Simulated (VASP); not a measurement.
# BN: GW quasiparticle gap

How does the gap of BN change from the starting functional to GW? The cell has space group P6_3/mmc. The start is a cell from a database of measured crystal structures.

Method: PBE; plane waves and PAW (B_GW, N_GW), in the first sound run; inputs show where later runs differ, in VASP 6.6.1.

Most raw output is cut from this account.

## (1) The starting structure

Symmetry: P6_3/mmc, No. 194, hexagonal system. The conventional cell has a = 2.504 Å, b = 2.504 Å, c = 6.661 Å, α = 90.00°, β = 90.00°, γ = 120.00°. B has 3 N at 1.45 Å nearest. Nearest to N lie 3 B at 1.45 Å. Farther neighbours and most contacts between anions are not listed.

Structure file:

```
B N
1.0
     2.50399    0.00000    0.00000
    -1.25199    2.16852    0.00000
     0.00000    0.00000    6.66120
B N
2 2
Direct
  0.33333 0.66667 0.25000
  0.66667 0.33333 0.75000
  0.33333 0.66667 0.75000
  0.66667 0.33333 0.25000
```

## (2) Ground state

The orbitals come from a self-consistent PBE run with a tight EDIFF and a narrow smearing. KPOINTS_OPT adds the bands along a path, which shows whether the mesh holds the band edges.

Input file INCAR:

```
SYSTEM = BN
PREC = Accurate
ENCUT = 450
EDIFF = 1E-08
NELM = 100
ISMEAR = 0
SIGMA = 0.01
LREAL = .FALSE.
ALGO = Normal
GGA = PE
NBANDS = 14
LORBIT = 11
LWAVE = .TRUE.
LCHARG = .FALSE.
KPAR = 8
```

Input file POSCAR:

```
BN
1.0
    2.5039900000      0.0000000000      0.0000000000
   -1.2519950000      2.1685189508      0.0000000000
    0.0000000000      0.0000000000      6.6612000000
B N
2 2
Direct
    0.3333333333      0.6666666667      0.2500000000
    0.6666666667      0.3333333333      0.7500000000
    0.3333333333      0.6666666667      0.7500000000
    0.6666666667      0.3333333333      0.2500000000
```

Input file KPOINTS:

```
Automatic mesh
0
Gamma
6 6 4
0 0 0
```

Input file KPOINTS_OPT:

```
Line mode
12
Line-mode
Reciprocal
  0.00000000   0.00000000   0.00000000 GAMMA
  0.50000000   0.00000000   0.00000000 M

  0.50000000   0.00000000   0.00000000 M
  0.33333333   0.33333333   0.00000000 K

  0.33333333   0.33333333   0.00000000 K
  0.00000000   0.00000000   0.00000000 GAMMA

  0.00000000   0.00000000   0.00000000 GAMMA
  0.00000000   0.00000000   0.50000000 A

  0.00000000   0.00000000   0.50000000 A
  0.50000000   0.00000000   0.50000000 L

  0.50000000   0.00000000   0.50000000 L
  0.33333333   0.33333333   0.50000000 H

  0.33333333   0.33333333   0.50000000 H
  0.00000000   0.00000000   0.50000000 A

  0.50000000   0.00000000   0.50000000 L
  0.50000000   0.00000000   0.00000000 M

  0.33333333   0.33333333   0.00000000 K
  0.33333333   0.33333333   0.50000000 H
```

Potentials, in the order of the species: B_GW and N_GW (PBE family, release 64).

The run is started by

```console
$ mpirun -np 8 vasp_std
```

Wall time 3.6 s (8 MPI ranks of Intel Xeon 6975P-C (Granite Rapids), shared host); peak memory 1.1 GiB.

This step gave:

- free energy (TOTEN): -35.16 eV
- Fermi energy: 2.352 eV
- pressure: 0.4502 GPa
- least gap on mesh and path: 4.250 eV
- least direct gap on mesh and path: 4.662 eV

The highest empty bands on the path are converged less tightly, to about 0.1 eV. Electronic bands along the path, in eV, zero at the valence-band top; v1 is the highest filled band, c1 the lowest empty one:

```
          point     v4     v3     v2     v1    c1     c2     c3     c4
              Γ  -1.37  -1.37  -1.34  -1.34  5.20  10.24  11.52  11.52
0.55 of the way  -4.31  -3.19  -3.13  -2.45  7.33   8.30   8.81  10.44
              M  -4.18  -4.12  -1.47  -0.48  4.25   5.60   9.49   9.92
0.45 of the way  -5.34  -5.27  -1.11  -0.25  4.45   5.46  10.96  11.67
              K  -7.19  -7.19  -0.12  -0.12  4.83   4.83  10.76  13.18
0.45 of the way  -4.34  -4.28  -3.70  -1.94  7.82   7.95   8.15  12.42
              Γ  -1.37  -1.37  -1.34  -1.34  5.20  10.24  11.52  11.52
0.45 of the way  -1.37  -1.37  -1.34  -1.34  5.78   9.48  11.53  11.53
              A  -1.35  -1.35  -1.35  -1.35  7.55   7.55  11.58  11.58
0.55 of the way  -3.46  -3.46  -3.16  -3.16  7.96   7.96  10.09  10.09
              L  -4.15  -4.15  -0.96  -0.96  4.71   4.71   9.88   9.88
0.45 of the way  -5.31  -5.31  -0.65  -0.65  4.76   4.76  11.58  11.58
              H  -7.20  -7.20  -0.05  -0.05  4.62   4.62  11.98  11.98
0.45 of the way  -4.31  -4.31  -2.88  -2.88  7.58   7.58  10.94  10.94
              A  -1.35  -1.35  -1.35  -1.35  7.55   7.55  11.58  11.58
      jump to L  -4.15  -4.15  -0.96  -0.96  4.71   4.71   9.88   9.88
0.45 of the way  -4.17  -4.13  -1.30  -0.64  4.36   5.24   9.68   9.93
              M  -4.18  -4.12  -1.47  -0.48  4.25   5.60   9.49   9.92
      jump to K  -7.19  -7.19  -0.12  -0.12  4.83   4.83  10.76  13.18
0.45 of the way  -7.20  -7.20  -0.09  -0.09  4.73   4.73  11.02  13.35
              H  -7.20  -7.20  -0.05  -0.05  4.62   4.62  11.98  11.98
```

Of the projections kept (B, N), the largest for each band there; the rest of the weight can lie on other orbitals:

```
point      v4      v3      v2      v1      c1      c2      c3      c4
    Γ  N 0.70  N 0.70  N 0.70  N 0.70  N 0.99  N 0.96  B 0.83  B 0.82
    M  N 0.60  N 0.60  N 0.83  N 0.93  B 0.98  B 0.72  B 0.55  B 0.72
    K  B 0.53  B 0.53  N 0.99  N 0.99  B 0.95  B 0.95       -  N 0.78
    Γ  N 0.70  N 0.70  N 0.70  N 0.70  N 0.99  N 0.96  B 0.83  B 0.83
    A  N 0.70  N 0.70  N 0.70  N 0.70  N 0.96  N 0.96  B 0.82  B 0.82
    L  N 0.60  N 0.60  N 0.87  N 0.87  B 0.85  B 0.85  B 0.67  B 0.67
```

The cell has a gap of 4.25 eV on mesh and path.

## (3) Empty bands

The next step needs empty bands that the ground-state run didn't converge, so the Hamiltonian is diagonalised exactly for NBANDS bands, in a single step. LOPTICS writes the k-derivatives of the orbitals (WAVEDER), which give the long-wavelength limit of the screening.

Input file INCAR:

```
SYSTEM = BN
PREC = Accurate
ENCUT = 450
ISMEAR = 0
SIGMA = 0.01
LREAL = .FALSE.
GGA = PE
NBANDS = 88
ALGO = Exact
NELM = 1
LWAVE = .TRUE.
LCHARG = .FALSE.
LOPTICS = .TRUE.
NEDOS = 1000
CSHIFT = 0.1
```

POSCAR is that of step 2.

KPOINTS is that of step 2.

The run is started by

```console
$ mpirun -np 8 vasp_std
```

It took 4 s on 8 MPI ranks; peak memory 1.2 GiB; 28 s of CPU time.

The gap is read on the k-mesh alone, so it is an upper bound where the band edges lie off the mesh.

A gap read on the k-mesh alone can miss the band edges.

This step gave:

| Quantity | Value |
| --- | --- |
| gap on the k-mesh | 4.296 eV |
| least direct gap on the k-mesh | 4.662 eV |

WAVECAR now holds 88 bands for 16 electrons. Its independent-particle dielectric tensor has xx, yy, zz = 4.8, 4.8, 3.0 on this mesh, which isn't tested for convergence in mesh or bands and lacks local fields.

## (4) G0W0, ENCUTGW 100, bands in the sums 88

This step: G0W0 on PBE; plane waves and PAW (B_GW, N_GW) (VASP 6.6.1).

One pass of GW corrects the levels to first order, with G and W from the starting orbitals.

Input file INCAR:

```
SYSTEM = BN
PREC = Accurate
ENCUT = 450
ISMEAR = 0
SIGMA = 0.01
LREAL = .FALSE.
GGA = PE
NBANDS = 88
ALGO = EVGW0
NELMGW = 1
ENCUTGW = 100
NOMEGA = 48
PRECFOCK = Fast
NBANDSGW = 16
LWAVE = .FALSE.
LCHARG = .FALSE.
```

POSCAR is that of step 3.

KPOINTS is that of step 3.

The run is started by

```console
$ mpirun -np 8 vasp_std
```

Elapsed: 22 s, on 8 MPI ranks; peak memory 1.3 GiB.

This step gave:

* quasiparticle gap on the mesh: 5.752 eV
* smallest direct quasiparticle gap on the mesh: 6.244 eV
* gap of the starting orbitals on the mesh: 4.296 eV

GW takes the gap from 4.296 to 5.752 eV. The mesh misses a band edge: at the starting level the path gave a gap 0.05 eV smaller. The value holds for 88 bands, ENCUTGW = 100 eV and this mesh, and isn't shown to be converged in them.

## (5) Empty bands

This step: PBE; plane waves and PAW (B_GW, N_GW) (VASP 6.6.1).

The empty bands are made again, for the run that follows.

Input file INCAR:

```
SYSTEM = BN
PREC = Accurate
ENCUT = 450
ISMEAR = 0
SIGMA = 0.01
LREAL = .FALSE.
GGA = PE
NBANDS = 144
ALGO = Exact
NELM = 1
LWAVE = .TRUE.
LCHARG = .FALSE.
LOPTICS = .TRUE.
NEDOS = 1000
CSHIFT = 0.1
```

POSCAR is that of step 4.

KPOINTS is that of step 4.

The run is started by

```console
$ mpirun -np 8 vasp_std
```

Run time: 4.2 s. Hardware: 8 MPI ranks; peak memory 1.2 GiB.

WAVECAR now holds 144 bands for 16 electrons.

## (6) G0W0, ENCUTGW 140, bands in the sums 144

This step: G0W0 on PBE; plane waves and PAW (B_GW, N_GW) (VASP 6.6.1).

ENCUTGW rises to 140 eV and the bands with it, to about the number of plane waves under that cutoff.

Input file INCAR:

```
SYSTEM = BN
PREC = Accurate
ENCUT = 450
ISMEAR = 0
SIGMA = 0.01
LREAL = .FALSE.
GGA = PE
NBANDS = 144
ALGO = EVGW0
NELMGW = 1
ENCUTGW = 140
NOMEGA = 48
PRECFOCK = Fast
NBANDSGW = 16
LWAVE = .FALSE.
LCHARG = .FALSE.
```

POSCAR is that of step 5.

KPOINTS is that of step 5.

The run is started by

```console
$ mpirun -np 8 vasp_std
```

The job ended after 50 s (8 MPI ranks; peak memory 1.6 GiB; 6.6 min of CPU time).

The gap is now 5.841 eV, +89 meV against the GW run before. The mesh misses a band edge: at the starting level the path gave a gap 0.05 eV smaller.

## (7) Empty bands

This step: PBE; plane waves and PAW (B_GW, N_GW) (VASP 6.6.1).

Input file INCAR:

```
SYSTEM = BN
PREC = Accurate
ENCUT = 450
ISMEAR = 0
SIGMA = 0.01
LREAL = .FALSE.
GGA = PE
NBANDS = 200
ALGO = Exact
NELM = 1
LWAVE = .TRUE.
LCHARG = .FALSE.
LOPTICS = .TRUE.
NEDOS = 1000
CSHIFT = 0.1
```

POSCAR is that of step 6.

KPOINTS is that of step 6.

The run is started by

```console
$ mpirun -np 8 vasp_std
```

Wall time 5.4 s (8 MPI ranks); peak memory 1.2 GiB.

WAVECAR now holds 200 bands for 16 electrons.

## (8) G0W0, ENCUTGW 180, bands in the sums 200

This step: G0W0 on PBE; plane waves and PAW (B_GW, N_GW) (VASP 6.6.1).

ENCUTGW rises to 180 eV and the bands with it, to about the number of plane waves under that cutoff.

Input file INCAR:

```
SYSTEM = BN
PREC = Accurate
ENCUT = 450
ISMEAR = 0
SIGMA = 0.01
LREAL = .FALSE.
GGA = PE
NBANDS = 200
ALGO = EVGW0
NELMGW = 1
ENCUTGW = 180
NOMEGA = 48
PRECFOCK = Fast
NBANDSGW = 16
LWAVE = .FALSE.
LCHARG = .FALSE.
```

POSCAR is that of step 7.

KPOINTS is that of step 7.

The run is started by

```console
$ mpirun -np 8 vasp_std
```

The job ended after 77 s (8 MPI ranks; peak memory 2 GiB; 10 min of CPU time).

The gap is now 5.921 eV, +80 meV against the GW run before. The mesh misses a band edge: at the starting level the path gave a gap 0.05 eV smaller.

## (9) Empty bands

This step: PBE; plane waves and PAW (B_GW, N_GW) (VASP 6.6.1).

Input file INCAR:

```
SYSTEM = BN
PREC = Accurate
ENCUT = 450
ISMEAR = 0
SIGMA = 0.01
LREAL = .FALSE.
GGA = PE
NBANDS = 272
ALGO = Exact
NELM = 1
LWAVE = .TRUE.
LCHARG = .FALSE.
LOPTICS = .TRUE.
NEDOS = 1000
CSHIFT = 0.1
```

POSCAR is that of step 8.

KPOINTS is that of step 8.

The run is started by

```console
$ mpirun -np 8 vasp_std
```

The job ended after 4.8 s (8 MPI ranks; peak memory 1.2 GiB; 33 s of CPU time).

WAVECAR now holds 272 bands for 16 electrons.

## (10) G0W0, ENCUTGW 220, bands in the sums 272

This step: G0W0 on PBE; plane waves and PAW (B_GW, N_GW) (VASP 6.6.1).

ENCUTGW rises to 220 eV and the bands with it, to about the number of plane waves under that cutoff.

Input file INCAR:

```
SYSTEM = BN
PREC = Accurate
ENCUT = 450
ISMEAR = 0
SIGMA = 0.01
LREAL = .FALSE.
GGA = PE
NBANDS = 272
ALGO = EVGW0
NELMGW = 1
ENCUTGW = 220
NOMEGA = 48
PRECFOCK = Fast
NBANDSGW = 16
LWAVE = .FALSE.
LCHARG = .FALSE.
```

POSCAR is that of step 9.

KPOINTS is that of step 9.

The run is started by

```console
$ mpirun -np 8 vasp_std
```

Run time: 94 s. Hardware: 8 MPI ranks; peak memory 2.5 GiB; 12 min of CPU time.

The gap is now 5.977 eV, +56 meV against the GW run before. The mesh misses a band edge: at the starting level the path gave a gap 0.05 eV smaller.

## (11) G0W0, one more run, ENCUTGW 140, bands in the sums 272

This run repeats the step with a slip in the input.

INCAR, as its differences from that of step 10:

```diff
@@ -10,3 +10,3 @@
 NELMGW = 1
-ENCUTGW = 220
+ENCUTGW = 140
 NOMEGA = 48
```

POSCAR is that of step 10.

KPOINTS is that of step 10.

The run is started by

```console
$ mpirun -np 8 vasp_std
```

It took 63 s on 8 MPI ranks; peak memory 2 GiB.

The run converged, but on settings that are not sound, so its numbers are not to be trusted.

The fault in the input: no derivatives of the orbitals. 

## (12) Summary

This step: GW series: G0W0 on PBE; plane waves and PAW (VASP 6.6.1).

This step runs nothing: it gathers the runs above.

Numbers from this step:

```yaml
gap_extrapolated_to_a_complete_basis: 6.114 eV
direct_gap_extrapolated_to_a_complete_basis: 6.583 eV
```

Cost is wall time times ranks on a shared host, with the step that makes the empty bands. GW runs:

```
level  bands  ENCUTGW (eV)  NOMEGA  k mesh  starting gap (eV)  quasiparticle gap (eV)  direct gap (eV)  cost (core minutes)
 G0W0     88           100      48   6x6x4              4.296                   5.753            6.244                 3.47
 G0W0    144           140      48   6x6x4              4.296                   5.841            6.325                 7.23
 G0W0    200           180      48   6x6x4              4.296                   5.921            6.402                10.99
 G0W0    272           220      48   6x6x4              4.296                   5.977            6.453                13.17
```

## (13) Outcome

```json
{
 "G0W0 on PBE, 272 bands, ENCUTGW 220 eV, NOMEGA 48, mesh 6×6×4": "4.296 → 5.977 eV",
 "G0W0 on PBE, 88 bands, ENCUTGW 100 eV, NOMEGA 48, mesh 6×6×4": "4.296 → 5.752 eV",
 "gap at a complete basis (linear in ENCUTGW^-3/2)": "6.11 eV"
}
```

**Reading.** G0W0 gives a quasiparticle gap of 5.977 eV on the mesh, 1.68 eV over the PBE gap on the same mesh. On mesh and path the starting valence top lies at (0.303, 0.303, 0) and the conduction bottom at (0.5, 0, 0), so the starting gap is indirect. The GW mesh misses an edge: at the starting level the gap along the path is 0.05 eV smaller, and with that offset the quasiparticle gap would be about 5.93 eV. The steps of the series move the gap by +88, +80, +56 meV; the last costs 1.2 times the one before. The last step lies outside a tolerance of 30 meV, picked for this account, and the last two together move the gap by +136 meV. Extrapolated from the last three points to a complete basis, the gap is 6.11 eV, +136 meV from the dearest run. The extrapolation removes the error of the response basis alone, at this mesh, ENCUT and data set. Not tabulated here, as repeats of values shown or as unfit to read for their mesh, reference level or band range: eps2 curves (empty bands); eps1 curves and static values (empty bands); gaps (empty bands). The run with no derivatives of the orbitals isn't used: without WAVEDER the long-wavelength part of the screening is missing, which converges slowly with the mesh. It gave 7.245 eV for the quasiparticle gap on the mesh, against 5.752 eV in the first run without the slip.

[Lines on the potential files, build, host, timing and source positions are cut from VASP's logs without a mark.]

[Logs are printed without paths, hosts, clocks, repeated set-up lines and the standing remarks that a program may print on its own settings, such as how far it seeks lower states.]

[Hosts, paths, dates, database ids (printed as entryN), source tags and the programs' standing remarks are cut or masked in the printed files.]

[Pressures printed for these runs are not shown converged in the cutoff: they can be off by several GPa and have the wrong sign.]

[In band tables of VASP the shares of atoms and orbitals are scaled to a sum of 1 inside the atoms' spheres.]
